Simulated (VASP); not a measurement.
# AlInSb2 (Pm) in VASP: further runs

AlInSb2 is run at these levels: PBEsol; tasks: single point.

All numbers are computed with VASP 6.6.1; they aren't measurements. Logs are shortened: lines on timing, memory, paths and dates and some standing lists are left out, and cuts for length are marked.

## (1) The cell of the first run

It takes space group Pm (No. 6, monoclinic). The conventional cell has a = 4.634 Å, b = 4.634 Å, c = 5.888 Å, α = 90.00°, β = 90.00°, γ = 90.00°. Within 3.5 Å of Al (site symmetry m) lie 4 Sb at 2.69 to 2.73 Å. Within 3.6 Å of In (site symmetry m) lie 4 Sb at 2.77 to 2.83 Å. Sb (site symmetry m) has 2 Al at 2.73 Å and 2 In at 2.77 to 2.83 Å within 3.6 Å. Within 3.5 Å of Sb (site symmetry m) lie 2 Al at 2.69 to 2.70 Å and 2 In at 2.83 Å.

## (2) Single point, PBEsol (atoms displaced along a vibrational mode, the cell strained)

Input file INCAR:

```
SYSTEM = AlInSb2
  PREC = Accurate
  ENCUT = 500
  EDIFF = 1E-6
  ISMEAR = 0
  SIGMA = 0.05
  LREAL = .False.
  LASPH = .True.
  NELM = 120
  ALGO = Normal
  ISIF = 2
  LWAVE = .False.
  LCHARG = .False.
  GGA = PS
  NBANDS = 21
  GGA_COMPAT = .False.
```

Input file KPOINTS:

```
Automatic mesh
0
Gamma
  8 8 6
  0 0 0
```

Input file POSCAR:

```
AlInSb2
1.0
    4.6342632731      0.0000000000      0.0000000000
    0.0000000000      4.6342632731      0.0000000000
    0.0000000000      0.0000000000      5.8875554351
Al In Sb
1 1 2
Direct
   -0.0582238177      0.0000000000      0.0000000000
    0.5403680241      0.5000000000      0.5000000000
    0.0321365804      0.5000000000      0.2334933427
    0.4426990995      0.0000000000      0.7665066573
```

Potentials or basis: VASP PAW PBE potentials, release 64 (Al, In_d, Sb).

Started as:

```console
cat potpaw_PBE.64/Al/POTCAR potpaw_PBE.64/In_d/POTCAR potpaw_PBE.64/Sb/POTCAR > POTCAR
mpirun -np 1 vasp_std > vasp.out
```

OUTCAR:

```text
SYSTEM = AlInSb2
   PREC = Accurate
   ENCUT = 500
   EDIFF = 1E-6
   ISMEAR = 0
   LREAL = .False.
   LASPH = .True.
   NELM = 120
   ISIF = 2
   GGA = PS

 ion  position               nearest neighbor table
   1  0.942  0.000  0.000-   4 2.69   4 2.70   3 2.73   3 2.73
   2  0.540  0.500  0.500-   3 2.77   3 2.83   4 2.83   4 2.83
   3  0.032  0.500  0.233-   1 2.73   1 2.73   2 2.77   2 2.83
   4  0.443  0.000  0.767-   1 2.69   1 2.70   2 2.83   2 2.83

  LATTYP: Found a simple tetragonal cell.
 ALAT       =     4.6342632731
 C/A-ratio  =     1.2704404321

  Lattice vectors:

 A1 = (   4.6342632731,   0.0000000000,   0.0000000000)
 A2 = (   0.0000000000,   4.6342632731,   0.0000000000)
 A3 = (   0.0000000000,   0.0000000000,   5.8875554351)

Analysis of symmetry for initial positions (statically):
=====================================================================
 Subroutine PRICEL returns:
 Original cell was already a primitive cell.

 Routine SETGRP: Setting up the symmetry group for a
 simple tetragonal supercell.

 Subroutine GETGRP returns: Found  2 space group operations
 (whereof  2 operations were pure point group operations)
 out of a pool of 16 trial point group operations.

The static configuration has the point symmetry C_1h.

Analysis of symmetry for dynamics (positions and initial velocities):
=====================================================================
 Subroutine PRICEL returns:
 Original cell was already a primitive cell.

 Routine SETGRP: Setting up the symmetry group for a
 simple tetragonal supercell.

 Subroutine GETGRP returns: Found  2 space group operations
 (whereof  2 operations were pure point group operations)
 out of a pool of 16 trial point group operations.

The dynamic configuration has the point symmetry C_1h.

 Subroutine INISYM returns: Found  2 space group operations
 (whereof  2 operations are pure point group operations),
 and found     1 'primitive' translations

----------------------------------------------------------------------------------------

                                     Primitive cell

  volume of cell :     126.4435

  direct lattice vectors                    reciprocal lattice vectors
     4.634263273  0.000000000  0.000000000     0.215784029  0.000000000  0.000000000
     0.000000000  4.634263273  0.000000000     0.000000000  0.215784029  0.000000000
     0.000000000  0.000000000  5.887555435     0.000000000  0.000000000  0.169849781

[... 87 lines left out ...]
   EDIFF  = 0.1E-05   stopping-criterion for ELM
   LREAL  =      F    real-space projection
   EDIFFG = 0.1E-04   stopping-criterion for IOM
   NSW    =      0    number of steps for IOM
   IBRION =     -1    ionic relax: 0-MD 1-quasi-New 2-CG
   NFREE  =      0    steps in history (QN), initial steepest desc. (CG)
   ISIF   =      2    stress and relaxation
   ISYM   =      2    0-nonsym 1-usesym 2-fastsym
   POTIM  = 0.5000    time-step for ionic-motion
   TEBEG  =    0.0;   TEEND  =   0.0 temperature during run
   PSTRESS=    0.0 pullay stress
   NELECT =      26.0000    total number of electrons
   NUPDOWN=      -1.0000    fix difference up-down
   EMIN   =  10.00;   EMAX   =-10.00  energy-range for DOS
   EFERMI =   0.00;   METHOD = LEGACY
   ISMEAR =     0;   SIGMA  =   0.05  broadening in eV -4-tet -1-fermi 0-gaus
   EFERMI_NEDOS =   21; number of points for ismear=-14 and -15
   IALGO  =     38    algorithm
   IMIX   =      4    mixing-type and parameters
     AMIX     =   0.40;   BMIX     =  1.00
     AMIX_MAG =   1.60;   BMIX_MAG =  1.00
  volume/ion in A,a.u.               =      31.61       213.32
  Fermi-wavevector in a.u.,A,eV,Ry     =   0.966274  1.825994 12.703572  0.933686
  Thomas-Fermi vector in A             =   2.096062
   LORBIT       =      0    0 simple, 1 ext, 2 COOP (PROOUT), +10 PAW based schemes
   GGA     = PS    functional components
   LHFCALC =     F    Hartree Fock is set to
   AEXX    =    0.0000 exact exchange contribution
   IVDW    =     0    specifies the selected vdW correction
   LEPSILON=     F    determine dielectric tensor
   LRPA    =     F    only Hartree local field effects (RPA)
 non-spin polarized calculation
 Gauss-broadening in eV      SIGMA  =   0.05
  energy-cutoff  :      500.00
  volume of cell :      126.44
 maximum number of plane-waves:      3240
 NGX is ok and might be reduce to    36
   NGX = 17   NGY = 17   NGZ = 21

 number of electron      25.9999992 magnetization

 Free energy of the ion-electron system (eV)
  ---------------------------------------------------
  ext. energy  EPLUGINS =         0.00000000
  ---------------------------------------------------
  free energy    TOTEN  =       -16.37613659 eV

  energy without entropy =      -16.37613659  energy(sigma->0) =      -16.37613659

 E-fermi :   5.0688     XC(G=0):  -8.8572

 val. band max:        4.8946397329   @ k =   0.0000   0.0000   0.0000
 cond. band min:       5.2428657330   @ k =   0.0000   0.0000   0.0000
 fundamental gap:      0.3482260002
 Fermi energy:         5.0687702476

 k-point     1 :       0.0000    0.0000    0.0000
  band No.  band energies     occupation
      1      -9.6237      2.00000
      2      -9.5825      2.00000
      3      -9.5639      2.00000
      4      -9.5249      2.00000
      5      -9.4987      2.00000
      6      -5.8757      2.00000
[... 565 lines left out ...]
     20      12.4232      0.00000
     21      12.6202      0.00000

 [... further k-points ...]

------------------------ aborting loop because EDIFF is reached ----------------------------------------

  FORCE on cell =-STRESS in cart. coord.  units (eV):
  Direction    XX          YY          ZZ          XY          YZ          ZX
  --------------------------------------------------------------------------------------
  -------------------------------------------------------------------------------------
  Total       -0.7169261     -1.4911812      1.1532970      0.0000000      0.0000000     -0.4064279
  in kB       -9.0842388    -18.8948998     14.6135367      0.0000000      0.0000000     -5.1498872
  external PRESSURE =      -4.4552007 kB  Pullay stress =       0.0000000 kB

 VOLUME and BASIS-vectors are now :
 -----------------------------------------------------------------------------
  energy-cutoff  :      500.00
  volume of cell :      126.44
      direct lattice vectors                 reciprocal lattice vectors
     4.634263273  0.000000000  0.000000000     0.215784029  0.000000000  0.000000000
     0.000000000  4.634263273  0.000000000     0.000000000  0.215784029  0.000000000
     0.000000000  0.000000000  5.887555435     0.000000000  0.000000000  0.169849781

 POSITION                                       TOTAL-FORCE (eV/Angst)
 -----------------------------------------------------------------------------------
      4.36444      0.00000      0.00000         0.076955      0.000000      0.181821
      2.50421      2.31713      2.94378        -0.218046      0.000000      0.265960
      0.14893      2.31713      1.37470        -0.187587      0.000000     -0.313353
      2.05158      0.00000      4.51285         0.328678      0.000000     -0.134427
 -----------------------------------------------------------------------------------
    total drift:                               -0.000530      0.000000      0.000103

  FREE ENERGIE OF THE ION-ELECTRON SYSTEM (eV)
  ---------------------------------------------------
  free  energy   TOTEN  =       -16.3761365949 eV

  energy  without entropy=      -16.3761365941  energy(sigma->0) =      -16.37613659
```

stdout:

```text
POSCAR found type information on POSCAR AlInSb
 POSCAR found :  3 types and       4 ions
 scaLAPACK will be used
 -----------------------------------------------------------------------------
|                                                                             |
|                                                                             |
|     You enforced a specific xc type in the INCAR file but a different       |
|     I HOPE YOU KNOW WHAT YOU ARE DOING!                                     |
|                                                                             |
 -----------------------------------------------------------------------------

 LDA part: xc-table for (Slater+PW92), standard interpolation
 POSCAR, INCAR and KPOINTS ok, starting setup
 FFT: planning ... GRIDC
 FFT: planning ... GRID_SOFT
 FFT: planning ... GRID
 WAVECAR not read
 entering main loop
```

It took 7.8 min on 1 thread of Oxide Virtual Turin-like, shared host; peak memory 0.45 GiB.

Results:

```yaml
Free_energy: -16.3761 eV
Pressure: -0.4 GPa
Largest_force: 0.365 eV/Å
Band_gap_on_the_k_mesh: 0.35 eV
```

Forces on the atoms (eV/Å):
```
Al   0.077  0.000  0.182
In  -0.218  0.000  0.266
Sb  -0.188  0.000 -0.313
Sb   0.329  0.000 -0.134
```

Caveat: the cell differs from its parent crystal (atoms displaced along a vibrational mode, the cell strained); semilocal functionals underestimate gaps, and a narrow one can read as zero; the PAW data sets were made with another functional, which shifts forces and pressure a little; spin-orbit coupling is left out, which moves the levels of the heavy elements.

## (3) Single point, PBEsol (atoms displaced along a vibrational mode, the cell strained)

Input file INCAR:

```
PREC     = Accurate       # precision mode
ENCUT    = 500            # plane-wave cutoff, eV
EDIFF    = 1E-6           # SCF threshold, eV
ISMEAR   = 0              # smearing method
SIGMA    = 0.05           # smearing width, eV
LREAL    = F              # projectors in reciprocal space
LASPH    = T              # aspherical terms in the spheres
NELM     = 120            # most SCF steps
ALGO     = Normal         # electronic algorithm
ISIF     = 2              # what is computed and relaxed
LWAVE    = F              # write WAVECAR
LCHARG   = F              # write CHGCAR
GGA      = PS             # functional
NBANDS   = 21             # bands
GGA_COMPAT= F
```

Input file KPOINTS:

```
regular mesh
0
Gamma
  8 8 6
```

Input file POSCAR:

```
AlInSb2
1.0
    4.3208348391      0.0000000000      0.0000000000
    0.0000000000      4.3208348391      0.0000000000
    0.0000000000      0.0000000000      6.7738541027
Al In Sb
1 1 2
Direct
   -0.0582238177      0.0000000000      0.0000000000
    0.5403680241      0.5000000000      0.5000000000
    0.0321365804      0.5000000000      0.2334933427
    0.4426990995      0.0000000000      0.7665066573
```

Potentials or basis: VASP PAW PBE potentials, release 64 (Al, In_d, Sb).

Started as:

```console
cat potpaw_PBE.64/Al/POTCAR potpaw_PBE.64/In_d/POTCAR potpaw_PBE.64/Sb/POTCAR > POTCAR
mpirun -np 1 vasp_std > vasp.out
```

Wall time 7.1 min (1 thread of Oxide Virtual Turin-like, shared host); peak memory 0.43 GiB.

Results (log left out):

* Free energy: -16.3655 eV
* Pressure: -0.3 GPa
* Largest force: 0.378 eV/Å
* Band gap on the k mesh: 0.07 eV (least direct gap 0.15 eV)

Forces on the atoms (eV/Å):
```
Al   0.084  0.000  0.165
In  -0.199  0.000  0.219
Sb  -0.165  0.000 -0.130
Sb   0.280  0.000 -0.254
```

Stress tensor (GPa, compression positive):
```
 1.38  0.00 -0.17
 0.00  0.74  0.00
-0.17  0.00 -2.95
```

Levels at points of the mesh, in eV from the valence-band top:
| k point | band 9 | band 10 | band 11 | band 12 | band 13 | band 14 | band 15 | band 16 | band 17 | band 18 |
| --- | --- | --- | --- | --- | --- | --- | --- | --- | --- | --- |
| (0.00, 0.00, 0.00) | -2.17 | -2.12 | -0.75 | -0.35 | 0.00 | 0.15 | 1.23 | 1.64 | 2.70 | 2.72 |
| (0.50, 0.00, 0.00) | -4.88 | -3.50 | -3.23 | -1.11 | -0.57 | 2.03 | 2.54 | 3.71 | 3.88 | 4.00 |
| (0.00, 0.50, 0.00) | -4.93 | -3.46 | -3.19 | -1.22 | -0.70 | 2.04 | 2.49 | 3.76 | 3.79 | 4.02 |
| (0.50, 0.50, 0.00) | -5.73 | -2.81 | -2.63 | -2.58 | -2.55 | 0.16 | 0.65 | 0.67 | 1.14 | 7.32 |
| (0.00, 0.00, 0.50) | -3.82 | -1.68 | -1.60 | -1.19 | -1.09 | 1.46 | 1.83 | 2.25 | 2.54 | 4.59 |
| (0.50, 0.00, 0.50) | -5.69 | -1.65 | -1.61 | -1.09 | -0.50 | 0.07 | 0.57 | 2.99 | 3.60 | 3.66 |
| (0.00, 0.50, 0.50) | -5.61 | -1.54 | -1.54 | -1.19 | -0.63 | 0.11 | 0.58 | 2.89 | 3.51 | 3.59 |
| (0.50, 0.50, 0.50) | -5.64 | -3.35 | -3.20 | -3.00 | -2.97 | 2.44 | 2.61 | 3.18 | 3.19 | 3.35 |

Caveat: the cell differs from its parent crystal (atoms displaced along a vibrational mode, the cell strained); semilocal functionals underestimate gaps, and a narrow one can read as zero; the PAW data sets were made with another functional, which shifts forces and pressure a little; spin-orbit coupling is left out, which moves the levels of the heavy elements. A k mesh can miss the band edges.

## (4) Single point, PBEsol (atoms displaced along a vibrational mode, the cell strained)

Input file INCAR:

```
PREC = Accurate
ENCUT = 500
EDIFF = 1E-6
ISMEAR = 0
SIGMA = 0.05
LREAL = F
LASPH = T
NELM = 120
ALGO = Normal
ISIF = 2
LWAVE = F
LCHARG = F
GGA = PS
NBANDS = 21
GGA_COMPAT = F
```

Input file KPOINTS:

```
Automatic mesh
0
Gamma
  8 8 6
```

Input file POSCAR:

```
AlInSb2
1.0
    4.5820998266      0.0000000000      0.0000000000
    0.0000000000      4.5820998266      0.0000000000
    0.0000000000      0.0000000000      6.0350608562
Al In Sb
1 1 2
Direct
   -0.0291007420      0.0000000000      0.0000000000
    0.5201762698      0.5000000000      0.5000000000
    0.0160621267      0.5000000000      0.2334933427
    0.4713605396      0.0000000000      0.7665066573
```

Started as:

```console
cat potpaw_PBE.64/Al/POTCAR potpaw_PBE.64/In_d/POTCAR potpaw_PBE.64/Sb/POTCAR > POTCAR
mpirun -np 1 vasp_std > vasp.out
```

Run time: 8.1 min. Hardware: 1 thread of Oxide Virtual Turin-like, shared host; peak memory 0.45 GiB.

It converged, with:

| Property | Result |
| --- | --- |
| Free energy | -16.4829 eV |
| Pressure | 0.0 GPa |
| Largest force | 0.139 eV/Å |
| Band gap on the k mesh | 0.49 eV |

Forces on the atoms (eV/Å):
```
Al   0.030  0.000  0.048
In  -0.093  0.000  0.069
Sb  -0.075  0.000 -0.108
Sb   0.139  0.000 -0.009
```

Stress tensor (GPa, compression positive):
```
-0.57  0.00 -0.23
 0.00 -0.83  0.00
-0.23  0.00  1.32
```

Levels at points of the mesh, in eV from the valence-band top:
```csv
k point,band 10,band 11,band 12,band 13,band 14,band 15,band 16,band 17
"(0.00, 0.00, 0.00)",-2.51,-0.20,-0.05,0.00,0.49,1.00,1.19,2.95
"(0.50, 0.00, 0.00)",-2.72,-2.48,-1.50,-1.05,1.66,2.28,4.32,4.40
"(0.00, 0.50, 0.00)",-2.70,-2.48,-1.53,-1.09,1.65,2.25,4.32,4.44
"(0.50, 0.50, 0.00)",-2.17,-2.08,-2.07,-1.94,1.01,1.30,1.31,1.91
"(0.00, 0.00, 0.50)",-1.87,-1.85,-1.38,-1.35,1.13,1.33,2.67,3.00
"(0.50, 0.00, 0.50)",-1.45,-0.91,-0.81,-0.67,0.66,0.86,3.41,3.56
"(0.00, 0.50, 0.50)",-1.48,-0.95,-0.77,-0.64,0.66,0.84,3.39,3.53
"(0.50, 0.50, 0.50)",-3.09,-2.85,-2.74,-2.73,4.02,4.14,4.47,4.69
```

Caveat: the cell differs from its parent crystal (atoms displaced along a vibrational mode, the cell strained); semilocal functionals underestimate gaps, and a narrow one can read as zero; the PAW data sets were made with another functional, which shifts forces and pressure a little; spin-orbit coupling is left out, which moves the levels of the heavy elements. A k mesh can miss the band edges.

## (5) The runs side by side

```tsv
cell	gap on the mesh (eV)	pressure (GPa)	largest force (eV/Å)
a = 4.634, b = 4.634, c = 5.888 Å, 4 atoms, atomic positions A	0.35	-0.4	0.37
a = 4.321, b = 4.321, c = 6.774 Å, 4 atoms, atomic positions A	0.07	-0.3	0.38
a = 4.582, b = 4.582, c = 6.035 Å, 4 atoms, atomic positions B	0.49	0.0	0.14
```

Alike in all rows: task single point; level PBEsol; potentials or basis VASP PAW PBE potentials, release 64 (Al, In_d, Sb); no spin polarisation; k mesh 8 × 8 × 6; cutoff (eV) 500; smearing gaussian 0.05 eV.

Caveats: semilocal functionals underestimate gaps, and a narrow one can read as zero; the PAW data sets were made with another functional, which shifts forces and pressure a little; spin-orbit coupling is left out, which moves the levels of the heavy elements.

Absolute energies hang on the potentials; compare differences alone.
